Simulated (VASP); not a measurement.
# Li3Mg (P1) in VASP: further runs

Runs on Li3Mg. Level: r2SCAN. Tasks: single point.

All numbers are computed with VASP 6.6.1; they aren't measurements. Logs are shortened: lines on timing, memory, paths and dates and some standing lists are left out, and cuts for length are marked.

### Step 1. The cell of the first run

The typed cell holds 4 atoms: a = 4.885 Å, b = 4.817 Å, c = 4.884 Å, α = 58.94°, β = 60.11°, γ = 59.98°.

### Step 2. Single point, r2SCAN

File POSCAR:

```
Li3Mg
1.0
   -0.0147752921      3.4626595886      3.4454683365
    3.4322903733      0.0517334890      3.3789495721
    3.4714049642      3.4352653983      0.0126188981
Li Mg
3 1
Direct
    0.2440100000      0.2621900000      0.2428700000
    0.4989600000      0.5130200000      0.4944400000
    0.7650400000      0.7385400000      0.7551800000
    0.9937300000      0.0202500000      0.9843100000
```

File INCAR.step1:

```
SYSTEM = Li3Mg
ALGO = Normal ; EDIFF = 1E-4
ENCUT = 520 ; GGA = PE
ISMEAR = -1 ; LASPH = .TRUE.
LCHARG = .FALSE. ; LREAL = .FALSE.
LWAVE = .TRUE. ; NBANDS = 14
NELM = 60 ; PREC = Accurate
SIGMA = 0.1
```

File INCAR.step2:

```
SYSTEM = Li3Mg
ALGO = Normal ; EDIFF = 1E-7
ENCUT = 520 ; ISIF = 2
ISMEAR = -1 ; ISTART = 1
LASPH = .TRUE. ; LCHARG = .TRUE.
LELF = .TRUE. ; LMIXTAU = .TRUE.
LREAL = .FALSE. ; LVHAR = .TRUE.
LWAVE = .FALSE. ; METAGGA = R2SCAN
NBANDS = 14 ; NELM = 60
PREC = Accurate ; SIGMA = 0.1
```

File KPOINTS:

```
k-points
0
G
  4 4 4
  0 0 0
```

Potentials or basis: VASP PAW PBE potentials, release 64 (Li_sv, Mg).

On the command line:

```
cat potpaw_PBE.64/Li_sv/POTCAR potpaw_PBE.64/Mg/POTCAR > POTCAR
cp INCAR.step1 INCAR
mpirun -np 1 vasp_std > vasp.out
cp INCAR.step2 INCAR
mpirun -np 1 vasp_std > vasp.out
```

OUTCAR:

```text
SYSTEM = Li3Mg
   EDIFF = 1E-7
   ENCUT = 520
   ISIF = 2
   ISMEAR = -1
   ISTART = 1
   LASPH = .TRUE.
   LREAL = .FALSE.
   METAGGA = R2SCAN
   NELM = 60
   PREC = Accurate

 ion  position               nearest neighbor table
   1  0.244  0.262  0.243-   4 2.94   4 2.96   4 2.99   4 3.00
   2  0.499  0.513  0.494-
   3  0.765  0.739  0.755-   4 2.80   4 2.94   4 3.05   4 3.09
   4  0.994  0.020  0.984-   3 2.80   1 2.94   3 2.94   1 2.96   1 2.99   1 3.00   3 3.05   3 3.09

  LATTYP: Found a triclinic cell.
 ALAT       =     8.2865884898
 B/A-ratio  =     0.5759969113
 C/A-ratio  =     0.5894852361
 COS(alpha) =     0.0050119259
 COS(beta)  =     0.3015884808
 COS(gamma) =     0.8587168468

  Lattice vectors:

 A1 = (   3.4079510745,  -6.7944580089,   3.2998119096)
 A2 = (  -0.0391145909,  -3.3835319093,   3.3663306740)
 A3 = (   0.0147752921,  -3.4626595886,  -3.4454683365)

Analysis of symmetry for initial positions (statically):
=====================================================================
 Subroutine PRICEL returns:
 Original cell was already a primitive cell.

 Routine SETGRP: Setting up the symmetry group for a
 triclinic supercell.

 Subroutine GETGRP returns: Found  1 space group operations
 (whereof  1 operations were pure point group operations)
 out of a pool of  2 trial point group operations.

The static configuration has the point symmetry C_1 .

Analysis of symmetry for dynamics (positions and initial velocities):
=====================================================================
 Subroutine PRICEL returns:
 Original cell was already a primitive cell.

 Routine SETGRP: Setting up the symmetry group for a
 triclinic supercell.

 Subroutine GETGRP returns: Found  1 space group operations
 (whereof  1 operations were pure point group operations)
 out of a pool of  2 trial point group operations.

The dynamic configuration has the point symmetry C_1 .

 Subroutine INISYM returns: Found  1 space group operations
 (whereof  1 operations are pure point group operations),
 and found     1 'primitive' translations

----------------------------------------------------------------------------------------

                                     Primitive cell

  volume of cell :      80.6436

  direct lattice vectors                    reciprocal lattice vectors
    -0.014775292  3.462659589  3.445468336    -0.143928701  0.144913960  0.143982081
     3.432290373  0.051733489  3.378949572     0.146228541 -0.148316729  0.149683835
[... 96 lines left out ...]
   ISYM   =      2    0-nonsym 1-usesym 2-fastsym
   POTIM  = 0.5000    time-step for ionic-motion
   TEBEG  =    0.0;   TEEND  =   0.0 temperature during run
   PSTRESS=    0.0 pullay stress
   NELECT =      11.0000    total number of electrons
   NUPDOWN=      -1.0000    fix difference up-down
   EMIN   =  10.00;   EMAX   =-10.00  energy-range for DOS
   EFERMI =   0.00;   METHOD = LEGACY
   ISMEAR =    -1;   SIGMA  =   0.10  broadening in eV -4-tet -1-fermi 0-gaus
   EFERMI_NEDOS =   21; number of points for ismear=-14 and -15
   IALGO  =     38    algorithm
   IMIX   =      4    mixing-type and parameters
     AMIX     =   0.40;   BMIX     =  1.00
     AMIX_MAG =   1.60;   BMIX_MAG =  1.00
  volume/ion in A,a.u.               =      20.16       136.05
  Fermi-wavevector in a.u.,A,eV,Ry     =   0.842718  1.592506  9.662502  0.710174
  Thomas-Fermi vector in A             =   1.957470
   LORBIT       =      0    0 simple, 1 ext, 2 COOP (PROOUT), +10 PAW based schemes
   METAGGA = R2SCAN    functional components
   LHFCALC =     F    Hartree Fock is set to
   AEXX    =    0.0000 exact exchange contribution
   IVDW    =     0    specifies the selected vdW correction
   LEPSILON=     F    determine dielectric tensor
   LRPA    =     F    only Hartree local field effects (RPA)
 non-spin polarized calculation
  energy-cutoff  :      520.00
  volume of cell :       80.64
 maximum number of plane-waves:      2186
   NGX = 19   NGY = 17   NGZ = 19

 number of electron      11.0000008 magnetization

 Free energy of the ion-electron system (eV)
  ---------------------------------------------------
  ext. energy  EPLUGINS =         0.00000000
  ---------------------------------------------------
  free energy    TOTEN  =       -11.38352934 eV

  energy without entropy =      -11.30455927  energy(sigma->0) =      -11.34404430

 E-fermi :   1.1177     XC(G=0):  -8.0305

 val. band max:        1.0987693076   @ k =   0.2500   0.5000  -0.0000
 cond. band min:       1.1229858079   @ k =  -0.2500  -0.2500   0.2500
 fundamental gap:      0.0242165003
 Fermi energy:         1.1177326891

 k-point     1 :       0.0000    0.0000    0.0000
  band No.  band energies     occupation
      1     -46.7708      2.00000
      2     -46.6160      2.00000
      3     -46.5997      2.00000
      4      -3.8099      2.00000
      5       4.1069      0.00000
      6       4.1983      0.00000
      7       4.2887      0.00000
      8       4.3262      0.00000
      9       4.4536      0.00000
     10       4.6222      0.00000
     11       6.8424      0.00000
     12       7.0915      0.00000
     13       7.2707      0.00000
     14       8.2794      0.00000
[... 377 lines left out ...]
      1     -46.7700      2.00000
      2     -46.6161      2.00000
      3     -46.6004      2.00000
      4      -1.9385      2.00000
      5      -0.2777      2.00000
      6       1.0600      1.28070
      7       1.5518      0.02572
      8       3.8403      0.00000
      9       6.1717      0.00000
     10       6.4458      0.00000
     11       7.9722      0.00000
     12       9.2998      0.00000
     13       9.9369      0.00000
     14      11.0812      0.00000

 [... further k-points ...]
[... 5 lines left out ...]
  --------------------------------------------------------------------------------------
  -------------------------------------------------------------------------------------
  Total        0.2759675      0.0558481      0.0176135     -0.1081628     -0.2004225      0.2536935
  in kB        5.4827491      1.1095540      0.3499345     -2.1489108     -3.9818692      5.0402229
  external PRESSURE =       2.3140792 kB  Pullay stress =       0.0000000 kB

 VOLUME and BASIS-vectors are now :
 -----------------------------------------------------------------------------
  energy-cutoff  :      520.00
  volume of cell :       80.64
      direct lattice vectors                 reciprocal lattice vectors
    -0.014775292  3.462659589  3.445468336    -0.143928701  0.144913960  0.143982081
     3.432290373  0.051733489  3.378949572     0.146228541 -0.148316729  0.149683835
     3.471404964  3.435265398  0.012618898     0.142874313  0.147262343 -0.147384420

 POSITION                                       TOTAL-FORCE (eV/Angst)
 -----------------------------------------------------------------------------------
      1.73941      1.69281      1.72972        -0.046874      0.037426      0.019661
      3.46986      3.45280      3.45886        -0.049419      0.042976     -0.021272
      5.14512      5.28152      5.14094         0.152248     -0.293204      0.092531
      3.47176      6.82336      3.50471        -0.055955      0.212802     -0.090920
 -----------------------------------------------------------------------------------
    total drift:                               -0.011077      0.011947     -0.021352

  FREE ENERGIE OF THE ION-ELECTRON SYSTEM (eV)
  ---------------------------------------------------
  free  energy   TOTEN  =       -11.3835293381 eV

  energy  without entropy=      -11.3045592717  energy(sigma->0) =      -11.34404430
```

OSZICAR.step1:

```text
N       E                     dE             d eps       ncg     rms          rms(c)
DAV:   1     0.424155995113E+02    0.42416E+02   -0.48749E+03  1008   0.700E+02
DAV:   2     0.276737648782E+01   -0.39648E+02   -0.38350E+02  1194   0.180E+02
DAV:   3    -0.723304946045E+01   -0.10000E+02   -0.98649E+01  1962   0.434E+01
DAV:   4    -0.743570947318E+01   -0.20266E+00   -0.20248E+00  1256   0.114E+01
DAV:   5    -0.744281898504E+01   -0.71095E-02   -0.71089E-02  1594   0.161E+00    0.986E-01
DAV:   6    -0.738317460971E+01    0.59644E-01   -0.28682E-02  1236   0.555E-01    0.589E-01
DAV:   7    -0.735110992665E+01    0.32065E-01   -0.58308E-02  1224   0.648E-01    0.723E-02
DAV:   8    -0.735102331123E+01    0.86615E-04   -0.19569E-03  1368   0.292E-01    0.168E-02
DAV:   9    -0.735101894426E+01    0.43670E-05   -0.59964E-05   966   0.593E-02
   1 F= -.73510189E+01 E0= -.73099331E+01  d E =-.821718E-01
```

Run time: 1.9 min. Hardware: 1 thread of Intel Xeon 6975P-C (Granite Rapids), shared host; peak memory 0.22 GiB.

What came out:

| Item | Value |
| --- | --- |
| Free energy | -11.3835 eV |
| Largest force | 0.343 eV/Å |

Forces in eV/Å, atoms in the order of the input:
```
Li  -0.047  0.037  0.020
Li  -0.049  0.043 -0.021
Li   0.152 -0.293  0.093
Mg  -0.056  0.213 -0.091
```

Levels at points of the mesh, in eV from the Fermi level:
```csv
k point,band 2,band 3,band 4,band 5,band 6,band 7,band 8,band 9,band 10,band 11
"(0.00, 0.00, 0.00)",-47.73,-47.72,-4.93,2.99,3.08,3.17,3.21,3.34,3.50,5.72
"(0.50, 0.00, 0.00)",-47.73,-47.72,-3.29,-2.31,2.31,2.34,2.53,2.61,5.14,6.69
"(0.00, 0.50, 0.00)",-47.73,-47.72,-3.18,-2.22,2.12,2.26,2.33,2.45,4.85,6.51
"(0.50, 0.50, 0.00)",-47.73,-47.72,-2.48,-1.60,-0.17,-0.09,2.16,2.94,8.58,8.84
"(0.00, 0.00, 0.50)",-47.73,-47.72,-3.24,-2.27,2.23,2.30,2.46,2.55,5.02,6.61
"(0.50, 0.00, 0.50)",-47.73,-47.72,-2.51,-1.63,-0.18,-0.03,2.20,2.98,8.53,8.91
"(0.00, 0.50, 0.50)",-47.73,-47.72,-2.57,-1.67,-0.17,0.07,2.26,3.04,8.72,8.92
"(0.50, 0.50, 0.50)",-47.73,-47.72,-3.27,-2.29,2.28,2.30,2.44,2.66,5.06,6.65
```

Caveat: the k points lie up to 0.40 Å⁻¹ apart; the cutoff is under 1.25 times the usual one of these potentials, so pressure, stress and relaxed cells hold a basis-set (Pulay) error; the PAW data sets were made with another functional, which shifts forces and pressure a little.

### Step 3. Single point, r2SCAN

This run uses another cell than the first one, of 20.26 Å³/atom, 1.005 times its volume.

File POSCAR:

```
Li3Mg
1.0
   -0.0148000000      3.4684500000      3.4512300000
    3.4380300000      0.0518200000      3.3846000000
    3.4772100000      3.4410100000      0.0126400000
Li Mg
3 1
Direct
    0.2440100000      0.2621900000      0.2428700000
    0.4989600000      0.5130200000      0.4944400000
    0.7650400000      0.7385400000      0.7551800000
    0.9937300000      0.0202500000      0.9843100000
```

File INCAR.step1:

```
SYSTEM = Li3Mg
  ALGO = Normal
  EDIFF = 1E-4
  ENCUT = 520
  GGA = PE
  ISMEAR = -1
  LASPH = .TRUE.
  LCHARG = .FALSE.
  LREAL = .FALSE.
  LWAVE = .TRUE.
  NBANDS = 14
  NELM = 100
  PREC = Accurate
  SIGMA = 0.1
```

File INCAR.step2:

```
SYSTEM = Li3Mg
  ALGO = Normal
  EDIFF = 1E-7
  ENCUT = 520
  ISIF = 2
  ISMEAR = -1
  ISTART = 1
  LASPH = .TRUE.
  LCHARG = .FALSE.
  LMIXTAU = .TRUE.
  LREAL = .FALSE.
  LWAVE = .FALSE.
  METAGGA = R2SCAN
  NBANDS = 14
  NELM = 100
  PREC = Accurate
  SIGMA = 0.1
```

KPOINTS is that of step 2.

Potentials or basis: VASP PAW PBE potentials, release 64 (Li_sv, Mg).

On the command line:

```
cat potpaw_PBE.64/Li_sv/POTCAR potpaw_PBE.64/Mg/POTCAR > POTCAR
cp INCAR.step1 INCAR
mpirun -np 1 vasp_std > vasp.out
cp INCAR.step2 INCAR
mpirun -np 1 vasp_std > vasp.out
```

Wall time 94 s (1 thread of Intel Xeon 6975P-C (Granite Rapids), shared host); peak memory 0.23 GiB.

It converged, with:

* Free energy: -11.3847 eV
* Largest force: 0.345 eV/Å

Forces in eV/Å, atoms in the order of the input:
```
Li  -0.048  0.035  0.021
Li  -0.050  0.052 -0.020
Li   0.153 -0.296  0.090
Mg  -0.055  0.209 -0.091
```

Levels at points of the mesh, in eV from the Fermi level:
```
           k point  band 3  band 4  band 5  band 6  band 7  band 8  band 9  band 10
(0.00, 0.00, 0.00)  -47.73   -4.92    2.98    3.07    3.16    3.20    3.33     3.49
(0.50, 0.00, 0.00)  -47.73   -3.29   -2.30    2.30    2.34    2.52    2.61     5.11
(0.00, 0.50, 0.00)  -47.73   -3.17   -2.21    2.12    2.25    2.32    2.45     4.83
(0.50, 0.50, 0.00)  -47.73   -2.47   -1.60   -0.17   -0.09    2.15    2.93     8.56
(0.00, 0.00, 0.50)  -47.73   -3.24   -2.27    2.22    2.30    2.45    2.54     4.99
(0.50, 0.00, 0.50)  -47.73   -2.50   -1.62   -0.18   -0.03    2.19    2.97     8.50
(0.00, 0.50, 0.50)  -47.73   -2.57   -1.67   -0.16    0.08    2.25    3.03     8.69
(0.50, 0.50, 0.50)  -47.73   -3.27   -2.28    2.27    2.30    2.43    2.65     5.03
```

Caveat: the k points lie up to 0.40 Å⁻¹ apart; the cutoff is under 1.25 times the usual one of these potentials, so pressure, stress and relaxed cells hold a basis-set (Pulay) error; the PAW data sets were made with another functional, which shifts forces and pressure a little.

### Step 4. Single point, r2SCAN

This run uses another cell than the first one, of 20.26 Å³/atom, 1.005 times its volume.

POSCAR: that of step 3 with these lines changed.

```diff
@@ -9,3 +9,3 @@
     0.2440100000      0.2621900000      0.2428700000
-    0.4989600000      0.5130200000      0.4944400000
+    0.4996787085      0.5137671697      0.4937043082
     0.7650400000      0.7385400000      0.7551800000
```

File INCAR.step1:

```
SYSTEM = Li3Mg
PREC = Accurate
ENCUT = 520
ISMEAR = -1
SIGMA = 0.1
LREAL = .FALSE.
LASPH = .TRUE.
NELM = 60
NBANDS = 14
GGA = PE
ALGO = Normal
EDIFF = 1E-4
LWAVE = .TRUE.
LCHARG = .FALSE.
```

File INCAR.step2:

```
SYSTEM = Li3Mg
PREC = Accurate
ENCUT = 520
EDIFF = 1E-7
ISMEAR = -1
SIGMA = 0.1
LREAL = .FALSE.
LASPH = .TRUE.
NELM = 60
ALGO = Normal
ISIF = 2
LWAVE = .FALSE.
LCHARG = .FALSE.
METAGGA = R2SCAN
LMIXTAU = .TRUE.
NBANDS = 14
ISTART = 1
```

File KPOINTS:

```
Automatic mesh
0
G
  4 4 4
  0 0 0
```

On the command line:

```
cat potpaw_PBE.64/Li_sv/POTCAR potpaw_PBE.64/Mg/POTCAR > POTCAR
cp INCAR.step1 INCAR
mpirun -np 1 vasp_std > vasp.out
cp INCAR.step2 INCAR
mpirun -np 1 vasp_std > vasp.out
```

Run time: 88 s. Hardware: 1 thread of Intel Xeon 6975P-C (Granite Rapids), shared host; peak memory 0.22 GiB.

The run converged. Its results:

```
Free energy   : -11.3845 eV
Largest force : 0.343 eV/Å
```

Forces on the atoms (eV/Å):
```
Li  -0.050  0.037  0.025
Li  -0.043  0.044 -0.031
Li   0.150 -0.293  0.094
Mg  -0.057  0.212 -0.089
```

Levels at points of the mesh, in eV from the Fermi level:
```
           k point  band 4  band 5  band 6  band 7  band 8  band 9
(0.00, 0.00, 0.00)   -4.92    2.98    3.07    3.16    3.20    3.33
(0.50, 0.00, 0.00)   -3.29   -2.30    2.30    2.34    2.52    2.61
(0.00, 0.50, 0.00)   -3.17   -2.21    2.12    2.25    2.32    2.45
(0.50, 0.50, 0.00)   -2.47   -1.60   -0.17   -0.09    2.15    2.93
(0.00, 0.00, 0.50)   -3.24   -2.27    2.22    2.30    2.45    2.54
(0.50, 0.00, 0.50)   -2.50   -1.62   -0.18   -0.03    2.19    2.97
(0.00, 0.50, 0.50)   -2.57   -1.67   -0.16    0.08    2.25    3.03
(0.50, 0.50, 0.50)   -3.27   -2.28    2.28    2.30    2.43    2.65
```

Caveat: the k points lie up to 0.40 Å⁻¹ apart; the cutoff is under 1.25 times the usual one of these potentials, so pressure, stress and relaxed cells hold a basis-set (Pulay) error; the PAW data sets were made with another functional, which shifts forces and pressure a little.

### Step 5. Single point, r2SCAN

This run uses another cell than the first one, of 20.26 Å³/atom, 1.005 times its volume.

POSCAR: that of step 4 with these lines changed.

```diff
@@ -9,3 +9,3 @@
     0.2440100000      0.2621900000      0.2428700000
-    0.4996787085      0.5137671697      0.4937043082
+    0.4982412915      0.5122728303      0.4951756918
     0.7650400000      0.7385400000      0.7551800000
```

File INCAR.step1:

```
SYSTEM = Li3Mg
ALGO = Normal
EDIFF = 1E-4
ENCUT = 520
GGA = PE
ISMEAR = -1
LASPH = .True.
LCHARG = .False.
LREAL = .False.
LWAVE = .True.
NBANDS = 14
NELM = 60
PREC = Accurate
SIGMA = 0.1
```

File INCAR.step2:

```
SYSTEM = Li3Mg
ALGO = Normal
EDIFF = 1E-6
ENCUT = 520
ISIF = 2
ISMEAR = -1
ISTART = 1
LASPH = .True.
LCHARG = .False.
LMIXTAU = .True.
LREAL = .False.
LWAVE = .False.
METAGGA = R2SCAN
NBANDS = 14
NELM = 60
PREC = Accurate
SIGMA = 0.1
```

File KPOINTS:

```
k-points
0
Gamma
  4 4 4
  0 0 0
```

On the command line:

```
cat potpaw_PBE.64/Li_sv/POTCAR potpaw_PBE.64/Mg/POTCAR > POTCAR
cp INCAR.step1 INCAR
mpirun -np 1 vasp_std > vasp.out
cp INCAR.step2 INCAR
mpirun -np 1 vasp_std > vasp.out
```

Wall time 70 s (1 thread of Intel Xeon 6975P-C (Granite Rapids), shared host); peak memory 0.23 GiB.

The run converged. Its results:

```yaml
Free_energy: -11.3848 eV
Largest_force: 0.345 eV/Å
```

Forces in eV/Å, atoms in the order of the input:
```
Li  -0.047  0.036  0.022
Li  -0.052  0.049 -0.027
Li   0.154 -0.295  0.091
Mg  -0.055  0.210 -0.087
```

Levels at points of the mesh, in eV from the Fermi level:
```
           k point  band 2  band 3  band 4  band 5  band 6  band 7  band 8  band 9  band 10  band 11
(0.00, 0.00, 0.00)  -47.74  -47.73   -4.92    2.98    3.08    3.16    3.20    3.32     3.49     5.71
(0.50, 0.00, 0.00)  -47.74  -47.73   -3.29   -2.30    2.30    2.34    2.52    2.61     5.11     6.66
(0.00, 0.50, 0.00)  -47.74  -47.73   -3.17   -2.21    2.12    2.25    2.32    2.45     4.83     6.49
(0.50, 0.50, 0.00)  -47.74  -47.73   -2.47   -1.60   -0.17   -0.09    2.15    2.93     8.56     8.81
(0.00, 0.00, 0.50)  -47.74  -47.73   -3.24   -2.27    2.23    2.30    2.45    2.54     4.99     6.58
(0.50, 0.00, 0.50)  -47.74  -47.73   -2.50   -1.62   -0.18   -0.03    2.19    2.97     8.50     8.88
(0.00, 0.50, 0.50)  -47.74  -47.73   -2.57   -1.67   -0.16    0.08    2.25    3.03     8.69     8.90
(0.50, 0.50, 0.50)  -47.74  -47.73   -3.27   -2.28    2.27    2.30    2.44    2.65     5.03     6.63
```

Caveat: the k points lie up to 0.40 Å⁻¹ apart; the cutoff is under 1.25 times the usual one of these potentials, so pressure, stress and relaxed cells hold a basis-set (Pulay) error; the PAW data sets were made with another functional, which shifts forces and pressure a little.
